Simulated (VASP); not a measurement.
# RhPb (P6/mmm) in VASP: single point with PBEsol

Aim: the single point of RhPb with PBEsol.

Program: VASP 6.6.1. These are calculated values, not measurements. Logs are shortened: lines on timing, memory, paths and dates and some standing lists are left out, and cuts for length are marked.

## (1) The cell of the first run

Symmetry: P6/mmm, No. 191, hexagonal system. The conventional cell has a = 5.789 Å, b = 5.789 Å, c = 4.515 Å, α = 90.00°, β = 90.00°, γ = 120.00°. Rh (site symmetry mmm) has 6 Pb at 2.81 to 2.89 Å and 4 Rh at 2.89 Å within 3.7 Å. Within 3.7 Å of Pb (site symmetry -6m2) lie 6 Rh at 2.81 Å and 3 Pb at 3.34 Å. Within 3.8 Å of Pb (site symmetry 6/mmm) lie 6 Rh at 2.89 Å.

## (2) Single point, PBEsol

INCAR reads:

```
SYSTEM = RhPb
ALGO = Normal
EDIFF = 1E-6
ENCUT = 520
GGA = PS
ISIF = 2
ISMEAR = 1
LASPH = .TRUE.
LCHARG = .FALSE.
LREAL = .FALSE.
LWAVE = .FALSE.
NBANDS = 52
NELM = 80
PREC = Accurate
SIGMA = 0.05
```

KPOINTS reads:

```
k-points
0
G
  6 6 6
  0 0 0
```

POSCAR reads:

```
RhPb
1.0
    5.7893616057      0.0000000000      0.0000000000
   -2.8946808029      5.0137342195      0.0000000000
    0.0000000000      0.0000000000      4.5148455777
Rh Pb
3 3
Direct
    0.5000000000      0.0000000000      0.0000000000
    0.5000000000      0.5000000000      0.0000000000
    0.0000000000      0.5000000000      0.0000000000
    0.3333333333      0.6666666667      0.5000000000
    0.6666666667      0.3333333333      0.5000000000
    0.0000000000      0.0000000000      0.0000000000
```

Potentials or basis: VASP PAW PBE potentials, release 64 (Rh_pv, Pb_d).

Command:

```
$ cat potpaw_PBE.64/Rh_pv/POTCAR potpaw_PBE.64/Pb_d/POTCAR > POTCAR
$ mpirun -np 1 vasp_std > vasp.out
```

OUTCAR:

```text
SYSTEM = RhPb
   EDIFF = 1E-6
   ENCUT = 520
   GGA = PS
   ISIF = 2
   ISMEAR = 1
   LASPH = .TRUE.
   LREAL = .FALSE.
   NELM = 80
   PREC = Accurate

 ion  position               nearest neighbor table
   1  0.500  0.000  0.000-   4 2.81   5 2.81   4 2.81   5 2.81   3 2.89   3 2.89   2 2.89   2 2.89
                             6 2.89   6 2.89
   2  0.500  0.500  0.000-   4 2.81   5 2.81   4 2.81   5 2.81   6 2.89   6 2.89   1 2.89   1 2.89
                             3 2.89   3 2.89
   3  0.000  0.500  0.000-   4 2.81   5 2.81   4 2.81   5 2.81   1 2.89   1 2.89   6 2.89   6 2.89
                             2 2.89   2 2.89
   4  0.333  0.667  0.500-   1 2.81   1 2.81   3 2.81   3 2.81   2 2.81   2 2.81   5 3.34   5 3.34
                             5 3.34   6 4.03   6 4.03   6 4.03   6 4.03   6 4.03   6 4.03
   5  0.667  0.333  0.500-   1 2.81   1 2.81   3 2.81   3 2.81   2 2.81   2 2.81   4 3.34   4 3.34
                             4 3.34   6 4.03   6 4.03   6 4.03   6 4.03   6 4.03   6 4.03
   6  0.000  0.000  0.000-   2 2.89   2 2.89   3 2.89   3 2.89   1 2.89   1 2.89   5 4.03   5 4.03
                             4 4.03   4 4.03   5 4.03   4 4.03   5 4.03   4 4.03   5 4.03   4 4.03

  LATTYP: Found a hexagonal cell.
 ALAT       =     5.7893616057
 C/A-ratio  =     0.7798520606

  Lattice vectors:

 A1 = (   5.7893616057,   0.0000000000,   0.0000000000)
 A2 = (  -2.8946808029,   5.0137342195,   0.0000000000)
 A3 = (   0.0000000000,   0.0000000000,   4.5148455777)

Analysis of symmetry for initial positions (statically):
=====================================================================
 Subroutine PRICEL returns:
 Original cell was already a primitive cell.

 Routine SETGRP: Setting up the symmetry group for a
 hexagonal supercell.

 Subroutine GETGRP returns: Found 24 space group operations
 (whereof 24 operations were pure point group operations)
 out of a pool of 24 trial point group operations.

The static configuration has the point symmetry D_6h.

Analysis of symmetry for dynamics (positions and initial velocities):
=====================================================================
 Subroutine PRICEL returns:
 Original cell was already a primitive cell.

 Routine SETGRP: Setting up the symmetry group for a
 hexagonal supercell.

 Subroutine GETGRP returns: Found 24 space group operations
 (whereof 24 operations were pure point group operations)
 out of a pool of 24 trial point group operations.

The dynamic configuration has the point symmetry D_6h.

 Subroutine INISYM returns: Found 24 space group operations
 (whereof 24 operations are pure point group operations),
 and found     1 'primitive' translations

----------------------------------------------------------------------------------------

                                     Primitive cell

  volume of cell :     131.0494

  direct lattice vectors                    reciprocal lattice vectors
     5.789361606  0.000000000  0.000000000     0.172730617  0.099726068  0.000000000
    -2.894680803  5.013734219  0.000000000     0.000000000  0.199452136  0.000000000
     0.000000000  0.000000000  4.514845578     0.000000000  0.000000000  0.221491518

  length of vectors
     5.789361606  5.789361603  4.514845578     0.199452136  0.199452136  0.221491518

  position of ions in fractional coordinates (direct lattice)
     0.500000000  0.000000000  0.000000000
     0.500000000  0.500000000  0.000000000
     0.000000000  0.500000000  0.000000000
     0.333333333  0.666666667  0.500000000
     0.666666667  0.333333333  0.500000000
     0.000000000  0.000000000  0.000000000

  ion indices of the primitive-cell ions
   primitive index   ion index
                 1           1
                 2           2
                 3           3
                 4           4
                 5           5
                 6           6

----------------------------------------------------------------------------------------

 KPOINTS: k-points

Automatic generation of k-mesh.
 Grid dimensions read from file:
 generate k-points for:    6    6    6

 Generating k-lattice:

  Cartesian coordinates                     Fractional coordinates (reciprocal lattice)
     0.028788436  0.016621011  0.000000000     0.166666667  0.000000000  0.000000000
     0.000000000  0.033242023  0.000000000     0.000000000  0.166666667  0.000000000
     0.000000000  0.000000000  0.036915253     0.000000000  0.000000000  0.166666667

  Length of vectors
     0.033242023  0.033242023  0.036915253

  Shift w.r.t. Gamma in fractional coordinates (k-lattice)
     0.000000000  0.000000000  0.000000000

 Subroutine IBZKPT returns following result:
 ===========================================

 Found     28 irreducible k-points:

 Following reciprocal coordinates:
            Coordinates               Weight
  0.000000  0.000000  0.000000      1.000000
  0.166667  0.000000  0.000000      6.000000
  0.333333  0.000000  0.000000      6.000000
  0.500000  0.000000  0.000000      3.000000
  0.166667  0.166667  0.000000      6.000000
  0.333333  0.166667  0.000000     12.000000
[... 16 lines left out ...]
  0.166667  0.000000  0.500000      6.000000
  0.333333  0.000000  0.500000      6.000000
 [... further k-points ...]
   k-points           NKPTS =     28   k-points in BZ     NKDIM =     28   number of bands    NBANDS=     52
   number of dos      NEDOS =    301   number of ions     NIONS =      6
   total plane-waves  NPLWV =  82944
   dimension x,y,z NGX =    48 NGY =   48 NGZ =   36
   dimension x,y,z NGXF=    96 NGYF=   96 NGZF=   72
   ions per type =               3   3
   NGX,Y,Z   is equivalent  to a cutoff of  13.78, 13.78, 13.26 a.u.
   NGXF,Y,Z  is equivalent  to a cutoff of  27.57, 27.57, 26.51 a.u.
 SYSTEM =  RhPb
   PREC   = accura    normal or accurate (medium, high low for compatibility)
   ISTART =      0    job   : 0-new  1-cont  2-samecut
   ICHARG =      2    charge: 1-file 2-atom 10-const
   ISPIN  =      1    spin polarized calculation?
   LNONCOLLINEAR =      F non collinear calculations
   LSORBIT =      F    spin-orbit coupling
   LASPH  =      T    aspherical Exc in radial PAW
   ENCUT  =  520.0 eV  38.22 Ry    6.18 a.u.  10.76 10.76  8.39*2*pi/ulx,y,z
   NELM   =     80;   NELMIN=  2; NELMDL= -5     # of ELM steps
   EDIFF  = 0.1E-05   stopping-criterion for ELM
   LREAL  =      F    real-space projection
   EDIFFG = 0.1E-04   stopping-criterion for IOM
   NSW    =      0    number of steps for IOM
   IBRION =     -1    ionic relax: 0-MD 1-quasi-New 2-CG
   NFREE  =      0    steps in history (QN), initial steepest desc. (CG)
   ISIF   =      2    stress and relaxation
   ISYM   =      2    0-nonsym 1-usesym 2-fastsym
   POTIM  = 0.5000    time-step for ionic-motion
   TEBEG  =    0.0;   TEEND  =   0.0 temperature during run
   PSTRESS=    0.0 pullay stress
   NELECT =      87.0000    total number of electrons
   NUPDOWN=      -1.0000    fix difference up-down
   EMIN   =  10.00;   EMAX   =-10.00  energy-range for DOS
   EFERMI =   0.00;   METHOD = LEGACY
   ISMEAR =     1;   SIGMA  =   0.05  broadening in eV -4-tet -1-fermi 0-gaus
   EFERMI_NEDOS =   21; number of points for ismear=-14 and -15
   IALGO  =     38    algorithm
   IMIX   =      4    mixing-type and parameters
     AMIX     =   0.40;   BMIX     =  1.00
     AMIX_MAG =   1.60;   BMIX_MAG =  1.00
  volume/ion in A,a.u.               =      21.84       147.39
  Fermi-wavevector in a.u.,A,eV,Ry     =   1.428136  2.698786 27.750074  2.039573
  Thomas-Fermi vector in A             =   2.548230
   LORBIT       =      0    0 simple, 1 ext, 2 COOP (PROOUT), +10 PAW based schemes
   GGA     = PS    functional components
   LHFCALC =     F    Hartree Fock is set to
   AEXX    =    0.0000 exact exchange contribution
   IVDW    =     0    specifies the selected vdW correction
   LEPSILON=     F    determine dielectric tensor
   LRPA    =     F    only Hartree local field effects (RPA)
 non-spin polarized calculation
 Methfessel and Paxton  Order N= 1 SIGMA  =   0.05
  energy-cutoff  :      520.00
  volume of cell :      131.05
 maximum number of plane-waves:      3557
 NGX is ok and might be reduce to    48
   NGX = 21   NGY = 21   NGZ = 17

 number of electron      87.0000006 magnetization

 Free energy of the ion-electron system (eV)
  ---------------------------------------------------
  ext. energy  EPLUGINS =         0.00000000
  ---------------------------------------------------
  free energy    TOTEN  =       -36.61460534 eV

  energy without entropy =      -36.61428608  energy(sigma->0) =      -36.61449892

 E-fermi :   8.3820     XC(G=0): -11.5193

 val. band max:        8.3526035698   @ k =   0.3333   0.1667   0.3333
 cond. band min:       8.4009585548   @ k =   0.1667   0.1667   0.3333
 fundamental gap:      0.0483549851
 Fermi energy:         8.3819772239

 k-point     1 :       0.0000    0.0000    0.0000
  band No.  band energies     occupation
      1     -37.6370      2.00000
      2     -37.4895      2.00000
      3     -37.4733      2.00000
      4     -37.4733      2.00000
      5     -37.4622      2.00000
      6     -37.4622      2.00000
[... 44 lines left out ...]
     51      12.6511      0.00000
     52      13.3520      0.00000

 k-point     2 :       0.1667    0.0000    0.0000
  band No.  band energies     occupation
      1     -37.6244      2.00000
      2     -37.4879      2.00000
      3     -37.4754      2.00000
      4     -37.4655      2.00000
      5     -37.4638      2.00000
      6     -37.4622      2.00000
[... 44 lines left out ...]
     51      12.7430      0.00000
     52      13.2678      0.00000
[... 1153 lines left out ...]
     51      12.4366      0.00000
     52      13.6859      0.00000

 k-point    24 :       0.3333    0.0000    0.5000
  band No.  band energies     occupation
      1     -37.5926      2.00000
      2     -37.4857      2.00000
      3     -37.4832      2.00000
      4     -37.4684      2.00000
      5     -37.4621      2.00000
      6     -37.4466      2.00000
[... 44 lines left out ...]
     51      13.2221      0.00000
     52      14.4121      0.00000

 [... further k-points ...]

------------------------ aborting loop because EDIFF is reached ----------------------------------------

  FORCE on cell =-STRESS in cart. coord.  units (eV):
  Direction    XX          YY          ZZ          XY          YZ          ZX
  --------------------------------------------------------------------------------------
  -------------------------------------------------------------------------------------
  Total       -5.6148524     -5.6148524     -4.9057171      0.0000000      0.0000000     -0.0000000
  in kB      -68.6458111    -68.6458110    -59.9760968      0.0000000      0.0000000     -0.0000000
  external PRESSURE =     -65.7559063 kB  Pullay stress =       0.0000000 kB

 VOLUME and BASIS-vectors are now :
 -----------------------------------------------------------------------------
  energy-cutoff  :      520.00
  volume of cell :      131.05
      direct lattice vectors                 reciprocal lattice vectors
     5.789361606  0.000000000  0.000000000     0.172730617  0.099726068  0.000000000
    -2.894680803  5.013734219  0.000000000     0.000000000  0.199452136  0.000000000
     0.000000000  0.000000000  4.514845578     0.000000000  0.000000000  0.221491518

 POSITION                                       TOTAL-FORCE (eV/Angst)
 -----------------------------------------------------------------------------------
      2.89468      0.00000      0.00000         0.000000      0.000000      0.000000
      1.44734      2.50687      0.00000         0.000000      0.000000      0.000000
     -1.44734      2.50687      0.00000         0.000000      0.000000      0.000000
     -0.00000      3.34249      2.25742         0.000000     -0.000000      0.000000
      2.89468      1.67124      2.25742        -0.000000      0.000000      0.000000
      0.00000      0.00000      0.00000         0.000000      0.000000      0.000000
 -----------------------------------------------------------------------------------
    total drift:                               -0.000000      0.000000      0.000000

  FREE ENERGIE OF THE ION-ELECTRON SYSTEM (eV)
  ---------------------------------------------------
  free  energy   TOTEN  =       -36.6146053378 eV

  energy  without entropy=      -36.6142860754  energy(sigma->0) =      -36.61449892
```

Wall time 2.3 min (1 thread of Intel Xeon Platinum 8375C at 2.90GHz (Ice Lake), shared host); peak memory 0.35 GiB.

Results:

| Property | Result |
| --- | --- |
| Free energy | -36.6146 eV |
| Pressure | -6.6 GPa |
| Band gap on the k mesh | zero (an odd number of electrons rules out a gap without spin polarisation) |

Stress tensor (GPa, compression positive):
```
-6.86  0.00  0.00
 0.00 -6.86  0.00
 0.00  0.00 -6.00
```

Caveat: the cell stands under tension; the PAW data sets were made with another functional, which shifts forces and pressure a little; spin-orbit coupling is left out, which moves the levels of the heavy elements.

The gap in the log of VASP goes by the Fermi energy; the results here count the filled bands.